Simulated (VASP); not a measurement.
# W₄C₄NO, adsorption on a surface: which settings are enough?

W₄C₄NO, slab, 10 atoms in the cell. RevPBE; PAW potentials W_sv, C, N, O (PBE set). VASP 6.6.1.

Wanted: adsorption energy within 0.03 eV per adsorbate; forces on adsorbate within 0.05 eV/Å.

Crystal: WC, P-6m2; Face: (1 1 0); Atomic planes: 4; Dipole correction: yes.

Adsorption energy: slab with the adsorbate less the clean slab less (an NO molecule); negative if the adsorbate binds.

The series start from vacuum (Å): 12; Cutoff ENCUT (eV): 525; k spacing (1/Å): 0.3; Smearing SIGMA (eV): 0.1; vacuum around the gas molecule (Å): 10; correction: LDIPOL; PREC: Accurate; ALGO: Normal; SCF threshold EDIFF (eV): 1e-7; atomic planes: 4. Each series keeps the choices made before it, and each single choice may use up half of a tolerance. Times cover all steps of a run.

## Vacuum (Å)

| Vacuum (Å) | Adsorption energy (eV per adsorbate) | Forces on adsorbate, largest deviation (eV/Å) | Time (s) |
|---|---|---|---|
| 8 | -1.258 | 0.008 | 299 |
| 10 | -1.260 | 0.006 | 349 |
| 12 | -1.260 | 0.001 | 392 |
| 16 (reference) | -1.261 | 0.000 | 462 |

Chosen: 8, the loosest value from which every tighter one stays within half of the tolerance.

## Cutoff ENCUT (eV)

| Cutoff ENCUT (eV) | Adsorption energy (eV per adsorbate) | Forces on adsorbate, largest deviation (eV/Å) | Time (s) |
|---|---|---|---|
| 400 | -1.265 | 0.232 | 286 |
| 460 | -1.260 | 0.102 | 273 |
| 525 | -1.258 | 0.040 | 299 |
| 725 (reference) | -1.257 | 0.000 | 631 |

Chosen: 725; the next looser run is off by more than half of the tolerance, so convergence isn't shown beyond this value.

## k spacing (1/Å)

| k spacing (1/Å) | Adsorption energy (eV per adsorbate) | Forces on adsorbate, largest deviation (eV/Å) |
|---|---|---|
| 0.5 | -1.254 | 0.043 |
| 0.4 | -1.240 | 0.081 |
| 0.3 | -1.257 | 0.010 |
| 0.16 (reference) | -1.256 | 0.000 |

Chosen: 0.3.

## Smearing SIGMA (eV)

| Smearing SIGMA (eV) | Adsorption energy (eV per adsorbate) | Forces on adsorbate, largest deviation (eV/Å) |
|---|---|---|
| 0.3 | -1.258 | 0.036 |
| 0.2 | -1.263 | 0.039 |
| 0.1 | -1.257 | 0.025 |
| 0.05 (reference) | -1.258 | 0.000 |

Chosen: 0.1.

These runs use the 8 × 5 × 1 mesh, and narrower widths need denser meshes.

## Vacuum around the gas molecule (Å)

| Vacuum around the gas molecule (Å) | Adsorption energy (eV per adsorbate) | Forces on adsorbate, largest deviation (eV/Å) |
|---|---|---|
| 5 | -1.261 | 0.000 |
| 7 | -1.257 | 0.000 |
| 10 | -1.257 | 0.000 |
| 13 (reference) | -1.257 | 0.000 |

Chosen: 5.

## Correction

| Correction | Adsorption energy (eV per adsorbate) | Forces on adsorbate, largest deviation (eV/Å) |
|---|---|---|
| LDIPOL | -1.261 | 0.000 |
| IDIPOL 3 alone (energy only) | -1.258 | 0.084 |

Chosen: LDIPOL.

## PREC

| PREC | Adsorption energy (eV per adsorbate) | Forces on adsorbate, largest deviation (eV/Å) |
|---|---|---|
| Accurate | -1.261 | 0.000 |
| Normal | -1.261 | 0.030 |

Chosen: Accurate.

## All choices together

| Input | Adsorption energy (eV per adsorbate) | Forces on adsorbate, largest deviation (eV/Å) |
|---|---|---|
| program defaults, no dipole correction of the potential, 8 A of vacuum, k spacing 0.5 1/A (naive) | -1.296 | 0.318 |
| chosen settings | -1.261 | 0.015 |
| reference settings throughout | -1.258 | 0.000 |

The chosen settings stay within the tolerance of the reference run, but the reference itself isn't shown to be converged in: Cutoff ENCUT (eV), SCF threshold EDIFF (eV), atomic planes.

Values of the reference run: Forces on adsorbate: 0, 0.5503, -1.783, 0, -0.1594, -0.9019 eV/Å.

## The input

INCAR.step1:
```
SYSTEM = W4C4NO
PREC = Accurate
ENCUT = 725
EDIFF = 1E-7
ISMEAR = 0
SIGMA = 0.01
LREAL = .False.
LASPH = .True.
ALGO = Normal
NELM = 120
LWAVE = .False.
LCHARG = .False.
GGA = RE
IBRION = 2
NSW = 40
EDIFFG = -0.01
ISYM = 0
ISPIN = 2
MAGMOM = 0.5 0.5
NUPDOWN = 1
```

INCAR.step2:
```
SYSTEM = W4C4NO
PREC = Accurate
ENCUT = 725
EDIFF = 1E-7
ISMEAR = 1
SIGMA = 0.1
LREAL = Auto
LASPH = .True.
ALGO = Normal
NELM = 120
LWAVE = .False.
LCHARG = .False.
GGA = RE
KPAR = 4
LVHAR = .True.
LVACPOTAV = .True.
LDIPOL = .True.
IDIPOL = 3
DIPOL = 0.5 0.5 0.5
AMIN = 0.01
```

KPOINTS.step1:
```
Automatic mesh
0
Gamma
  1 1 1
  0 0 0
```

KPOINTS.step2:
```
Automatic mesh
0
Gamma
  8 5 1
  0 0 0
```

POSCAR.step1:
```
NO
1.0
    6.1600000000      0.0000000000      0.0000000000
    0.0000000000      6.4600000000      0.0000000000
    0.0000000000      0.0000000000      6.7600000000
N O
1 1
Direct
    0.5000000000      0.5000000000      0.4142011835
    0.5000000000      0.5000000000      0.5857988165
```

POSCAR.step2:
```
WC
1.0
    2.8575661227      0.0000000000      0.0000000000
    0.0000000000      5.0781712485      0.0000000000
    0.0000000000      0.0000000000     12.3978253055
W C
4 4
Direct
    0.0000000000      0.2500000000      0.3226372288
    0.0000000000      0.7500000000      0.4408790762
    0.0000000000      0.2500000000      0.5591209238
    0.0000000000      0.7500000000      0.6773627712
    0.5000000000      0.9166666700      0.3226372288
    0.5000000000      0.4166666700      0.4408790762
    0.5000000000      0.9166666700      0.5591209238
    0.5000000000      0.4166666700      0.6773627712
```

POSCAR.step3:
```
W4C4NO
1.0
    2.8575661227      0.0000000000      0.0000000000
    0.0000000000      5.0781712485      0.0000000000
    0.0000000000      0.0000000000     15.8712253063
W C N O
4 4 1 1
Direct
    0.0000000000      0.2500000000      0.2520284302
    0.0000000000      0.7500000000      0.3443931809
    0.0000000000      0.2500000000      0.4367579317
    0.0000000000      0.7500000000      0.5291226823
    0.5000000000      0.9166666700      0.2520284302
    0.5000000000      0.4166666700      0.3443931809
    0.5000000000      0.9166666700      0.4367579317
    0.5000000000      0.4166666700      0.5291226823
    0.0000000000      0.7500000000      0.6729931117
    0.0000000000      0.7500000000      0.7479715698
```

Commands (each step's output is kept before the next begins):
```
cat potpaw_PBE.64/N/POTCAR potpaw_PBE.64/O/POTCAR > POTCAR
cp INCAR.step1 INCAR
cp KPOINTS.step1 KPOINTS
cp POSCAR.step1 POSCAR
mpirun -np 4 vasp_gam > vasp.out
cat potpaw_PBE.64/W_sv/POTCAR potpaw_PBE.64/C/POTCAR > POTCAR
rm WAVECAR CHG
cp INCAR.step2 INCAR
cp KPOINTS.step2 KPOINTS
cp POSCAR.step2 POSCAR
mpirun -np 4 vasp_std > vasp.out
cat potpaw_PBE.64/W_sv/POTCAR potpaw_PBE.64/C/POTCAR potpaw_PBE.64/N/POTCAR potpaw_PBE.64/O/POTCAR > POTCAR
rm WAVECAR CHG
cp POSCAR.step3 POSCAR
mpirun -np 4 vasp_std > vasp.out
```

Limits: NO on the (110) face, one per 1×1 surface cell, energies counted from the clean slab and an NO molecule, negative if the adsorbate binds; the slab and the adsorbate keep their starting positions, so the energy isn't that of the relaxed adsorbate, and a positive one only means uphill from that reference; the program found no field-free region, so the vacuum level is rough.

The chosen input took VASP 6.6.1 311 s on 4 cores (Intel Xeon Platinum 8488C (Sapphire Rapids)), a shared host.

## An input that fails: gas molecule in a box far too small (2 A between images)

It runs to its end, but against the unchanged starting input it is off by 0.230 eV per adsorbate in the adsorption energy, 0.000 eV/Å in the forces on adsorbate.

Vacuum around the gas molecule (Å): 10 becomes 2.

Changes against the starting input:
```
(POSCAR.step1)
-   11.1600000000      0.0000000000      0.0000000000
-    0.0000000000     11.4600000000      0.0000000000
-    0.0000000000      0.0000000000     11.7600000000
+    3.1600000000      0.0000000000      0.0000000000
+    0.0000000000      3.4600000000      0.0000000000
+    0.0000000000      0.0000000000      3.7600000000
-    0.5000000000      0.5000000000      0.4506802721
-    0.5000000000      0.5000000000      0.5493197279
+    0.5000000000      0.5000000000      0.3457446810
+    0.5000000000      0.5000000000      0.6542553190
```
